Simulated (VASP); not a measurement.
# ZrOs (Pm-3m) in VASP: single point with r2SCAN

Aim: the single point of ZrOs with r2SCAN.

Program: VASP 6.6.1. These are calculated values, not measurements. Logs are shortened: lines on timing, memory, paths and dates and some standing lists are left out, and cuts for length are marked.

## 1. The cell of the first run

It takes space group Pm-3m (No. 221, cubic). The conventional cell has a = 3.263 Å, b = 3.263 Å, c = 3.263 Å, α = 90.00°, β = 90.00°, γ = 90.00°. Zr (site symmetry m-3m) has 8 Os at 2.83 Å and 6 Zr at 3.26 Å within 3.7 Å. Within 3.7 Å of Os (site symmetry m-3m) lie 8 Zr at 2.83 Å and 6 Os at 3.26 Å.

## 2. Single point, r2SCAN, collinear spin, ferromagnetic start

POSCAR reads:

```
ZrOs
1.0
    3.2630000000      0.0000000000      0.0000000000
    0.0000000000      3.2630000000      0.0000000000
    0.0000000000      0.0000000000      3.2630000000
Zr Os
1 1
Direct
    0.5000000000      0.5000000000      0.5000000000
    0.0000000000      0.0000000000      0.0000000000
```

INCAR.step1 reads:

```
ALGO     = Normal         # electronic algorithm
EDIFF    = 1E-4           # SCF threshold, eV
ENCUT    = 520            # plane-wave cutoff, eV
GGA      = PE             # functional
ISMEAR   = -1             # smearing method
ISPIN    = 2              # spin polarisation
LASPH    = T              # aspherical terms in the spheres
LCHARG   = F              # write CHGCAR
LMAXMIX  = 4              # l up to which the mixer works
LREAL    = F              # projectors in reciprocal space
LWAVE    = T              # write WAVECAR
MAGMOM   = 0.35 0.35      # initial moments
NBANDS   = 21             # bands
NELM     = 150            # most SCF steps
NUPDOWN  = 0.7            # fixed moment
PREC     = Accurate       # precision mode
SIGMA    = 0.05           # smearing width, eV
```

INCAR.step2 reads:

```
ALGO     = Normal         # electronic algorithm
EDIFF    = 1E-7           # SCF threshold, eV
ENCUT    = 520            # plane-wave cutoff, eV
ISIF     = 2              # what is computed and relaxed
ISMEAR   = -1             # smearing method
ISPIN    = 2              # spin polarisation
ISTART   = 1            
LASPH    = T              # aspherical terms in the spheres
LCHARG   = F              # write CHGCAR
LMAXMIX  = 4              # l up to which the mixer works
LMIXTAU  = T            
LORBIT   = 11             # projections on sites
LREAL    = F              # projectors in reciprocal space
LWAVE    = F              # write WAVECAR
MAGMOM   = 0.35 0.35      # initial moments
METAGGA  = R2SCAN         # meta-GGA
NBANDS   = 21             # bands
NELM     = 150            # most SCF steps
NUPDOWN  = 0.7            # fixed moment
PREC     = Accurate       # precision mode
SIGMA    = 0.05           # smearing width, eV
```

KPOINTS reads:

```
k-points
0
Gamma
  10 10 10
```

Potentials or basis: VASP PAW PBE potentials, release 64 (Zr_sv, Os).

Command:

```console
cat potpaw_PBE.64/Zr_sv/POTCAR potpaw_PBE.64/Os/POTCAR > POTCAR
cp INCAR.step1 INCAR
mpirun -np 1 vasp_std > vasp.out
cp INCAR.step2 INCAR
mpirun -np 1 vasp_std > vasp.out
```

OUTCAR:

```text
EDIFF = 1E-7
   ENCUT = 520
   ISIF = 2
   ISMEAR = -1
   ISPIN = 2
   ISTART = 1
   LASPH = T
   LORBIT = 11
   LREAL = F
   METAGGA = R2SCAN
   NELM = 150
   NUPDOWN = 0.7
   PREC = Accurate

 ion  position               nearest neighbor table
   1  0.500  0.500  0.500-   2 2.83   2 2.83   2 2.83   2 2.83   2 2.83   2 2.83   2 2.83   2 2.83

   2  0.000  0.000  0.000-   1 2.83   1 2.83   1 2.83   1 2.83   1 2.83   1 2.83   1 2.83   1 2.83

  LATTYP: Found a simple cubic cell.
 ALAT       =     3.2630000000

  Lattice vectors:

 A1 = (   3.2630000000,   0.0000000000,   0.0000000000)
 A2 = (   0.0000000000,   3.2630000000,   0.0000000000)
 A3 = (   0.0000000000,   0.0000000000,   3.2630000000)

Analysis of symmetry for initial positions (statically):
=====================================================================
 Subroutine PRICEL returns:
 Original cell was already a primitive cell.

 Routine SETGRP: Setting up the symmetry group for a
 simple cubic supercell.

 Subroutine GETGRP returns: Found 48 space group operations
[... 9 lines left out ...]

 Routine SETGRP: Setting up the symmetry group for a
 simple cubic supercell.

 Subroutine GETGRP returns: Found 48 space group operations
 (whereof 48 operations were pure point group operations)
 out of a pool of 48 trial point group operations.

The dynamic configuration has the point symmetry O_h .

Analysis of structural, dynamic, and magnetic symmetry:
=====================================================================
 Subroutine PRICEL returns:
 Original cell was already a primitive cell.

 Routine SETGRP: Setting up the symmetry group for a
 simple cubic supercell.

 Subroutine GETGRP returns: Found 48 space group operations
 (whereof 48 operations were pure point group operations)
 out of a pool of 48 trial point group operations.

The overall configuration has the point symmetry O_h .

 Subroutine INISYM returns: Found 48 space group operations
[... 5 lines left out ...]
                                     Primitive cell

  volume of cell :      34.7417

  direct lattice vectors                    reciprocal lattice vectors
     3.263000000  0.000000000  0.000000000     0.306466442  0.000000000  0.000000000
     0.000000000  3.263000000  0.000000000     0.000000000  0.306466442  0.000000000
     0.000000000  0.000000000  3.263000000     0.000000000  0.000000000  0.306466442

  length of vectors
     3.263000000  3.263000000  3.263000000     0.306466442  0.306466442  0.306466442

  position of ions in fractional coordinates (direct lattice)
     0.500000000  0.500000000  0.500000000
     0.000000000  0.000000000  0.000000000
[... 91 lines left out ...]
   EFERMI =   0.00;   METHOD = LEGACY
   ISMEAR =    -1;   SIGMA  =   0.05  broadening in eV -4-tet -1-fermi 0-gaus
   EFERMI_NEDOS =   21; number of points for ismear=-14 and -15
   IALGO  =     38    algorithm
   IMIX   =      4    mixing-type and parameters
     AMIX     =   0.40;   BMIX     =  1.00
     AMIX_MAG =   1.60;   BMIX_MAG =  1.00
  volume/ion in A,a.u.               =      17.37       117.22
  Fermi-wavevector in a.u.,A,eV,Ry     =   1.361866  2.573554 25.234445  1.854679
  Thomas-Fermi vector in A             =   2.488405
   LORBIT       =     11    0 simple, 1 ext, 2 COOP (PROOUT), +10 PAW based schemes
   METAGGA = R2SCAN    functional components
   LHFCALC =     F    Hartree Fock is set to
   AEXX    =    0.0000 exact exchange contribution
   IVDW    =     0    specifies the selected vdW correction
   LEPSILON=     F    determine dielectric tensor
   LRPA    =     F    only Hartree local field effects (RPA)
 spin polarized calculation
  energy-cutoff  :      520.00
  volume of cell :       34.74
 maximum number of plane-waves:       968
   NGX = 13   NGY = 13   NGZ = 13

 number of electron      19.9999999 magnetization       0.6999999

 Free energy of the ion-electron system (eV)
  ---------------------------------------------------
  ext. energy  EPLUGINS =         0.00000000
  ---------------------------------------------------
  free energy    TOTEN  =       -76.66303098 eV

  energy without entropy =      -76.64693050  energy(sigma->0) =      -76.65498074

 E-fermi :   8.7470     XC(G=0): -13.7010

 val. band max:       10.4385015471   @ k =   0.5000   0.3000   0.2000
 cond. band min:       8.7574661880   @ k =   0.3000   0.0000   0.0000
 fundamental gap:     -1.6810353591
 Fermi energy:        10.4435947344

 spin component 1

 k-point     1 :       0.0000    0.0000    0.0000
  band No.  band energies     occupation
      1     -40.7220      1.00000
      2     -17.8787      1.00000
      3     -17.8787      1.00000
      4     -17.8787      1.00000
      5       1.2473      1.00000
      6       4.2262      1.00000
[... 565 lines left out ...]
     20      26.0351      0.00000
     21      27.5969      0.00000

 [... further k-points ...]

 spin component 2

 k-point     1 :       0.0000    0.0000    0.0000
  band No.  band energies     occupation
      1     -40.6281      1.00000
      2     -17.7834      1.00000
      3     -17.7834      1.00000
      4     -17.7834      1.00000
      5       1.5289      1.00000
      6       4.6730      1.00000
[... 565 lines left out ...]
     20      26.2853      0.00000
     21      27.9202      0.00000

 [... further k-points ...]
[... 5 lines left out ...]
  --------------------------------------------------------------------------------------
  -------------------------------------------------------------------------------------
  Total        0.7630785      0.7630785      0.7630785      0.0000000      0.0000000     -0.0000000
  in kB       35.1907555     35.1907555     35.1907555      0.0000000      0.0000000     -0.0000000
  external PRESSURE =      35.1907555 kB  Pullay stress =       0.0000000 kB

 VOLUME and BASIS-vectors are now :
 -----------------------------------------------------------------------------
  energy-cutoff  :      520.00
  volume of cell :       34.74
      direct lattice vectors                 reciprocal lattice vectors
     3.263000000  0.000000000  0.000000000     0.306466442  0.000000000  0.000000000
     0.000000000  3.263000000  0.000000000     0.000000000  0.306466442  0.000000000
     0.000000000  0.000000000  3.263000000     0.000000000  0.000000000  0.306466442

 POSITION                                       TOTAL-FORCE (eV/Angst)
 -----------------------------------------------------------------------------------
      1.63150      1.63150      1.63150         0.000000      0.000000      0.000000
      0.00000      0.00000      0.00000         0.000000      0.000000      0.000000
 -----------------------------------------------------------------------------------
    total drift:                                0.000000     -0.000000     -0.000000

  FREE ENERGIE OF THE ION-ELECTRON SYSTEM (eV)
  ---------------------------------------------------
  free  energy   TOTEN  =       -76.6630309755 eV

  energy  without entropy=      -76.6469305012  energy(sigma->0) =      -76.65498074

 total charge

# of ion       s       p       d       tot
------------------------------------------
    1        2.219   6.027   1.602   9.848
    2        0.678   0.489   6.152   7.318
--------------------------------------------------
tot          2.897   6.515   7.753  17.166

 magnetization (x)

# of ion       s       p       d       tot
------------------------------------------
    1        0.003   0.016   0.091   0.110
    2        0.025   0.049   0.385   0.459
--------------------------------------------------
tot          0.028   0.065   0.476   0.569
```

OSZICAR.step1:

```text
N       E                     dE             d eps       ncg     rms          rms(c)
DAV:   1     0.151365551955E+03    0.15137E+03   -0.98773E+03  4896   0.905E+02
DAV:   2    -0.119972656488E+02   -0.16336E+03   -0.15317E+03  5029   0.291E+02
DAV:   3    -0.209731296690E+02   -0.89759E+01   -0.87641E+01  7227   0.585E+01
DAV:   4    -0.213443167594E+02   -0.37119E+00   -0.36930E+00  5969   0.759E+00
DAV:   5    -0.213497824030E+02   -0.54656E-02   -0.54613E-02  5987   0.101E+00    0.192E+01
DAV:   6    -0.207064773252E+02    0.64331E+00   -0.69206E-01  5314   0.601E+00    0.811E+00
DAV:   7    -0.205724280206E+02    0.13405E+00   -0.57442E-01  5659   0.496E+00    0.284E+00
DAV:   8    -0.205189233355E+02    0.53505E-01   -0.20812E-01  6139   0.260E+00    0.868E-01
DAV:   9    -0.205192223560E+02   -0.29902E-03   -0.10663E-02  5238   0.753E-01    0.562E-01
DAV:  10    -0.205197894548E+02   -0.56710E-03   -0.21414E-03  5591   0.355E-01    0.215E-01
DAV:  11    -0.205197945340E+02   -0.50793E-05   -0.11210E-04  4025   0.715E-02
   1 F= -.20519795E+02 E0= -.20511207E+02  d E =-.171746E-01  mag=     0.7000
```

It took 2.6 min on 1 thread of Intel Xeon Platinum 8259CL at 2.50GHz (Skylake/Cascade Lake), shared host; peak memory 0.2 GiB.

Results:

```
Free energy                                           : -76.6630 eV
Pressure                                              : 3.5 GPa
Net moment                                            : 0.70 μB per cell
Site moments                                          : Zr +0.11; Os +0.46 μB
Valence electrons inside the program's atomic spheres : Zr 9.85; Os 7.32
```

Caveat: the PAW data sets were made with another functional, which shifts forces and pressure a little; spin-orbit coupling is left out, which moves the levels of the heavy elements; the total moment is fixed, so each spin has its own Fermi level.
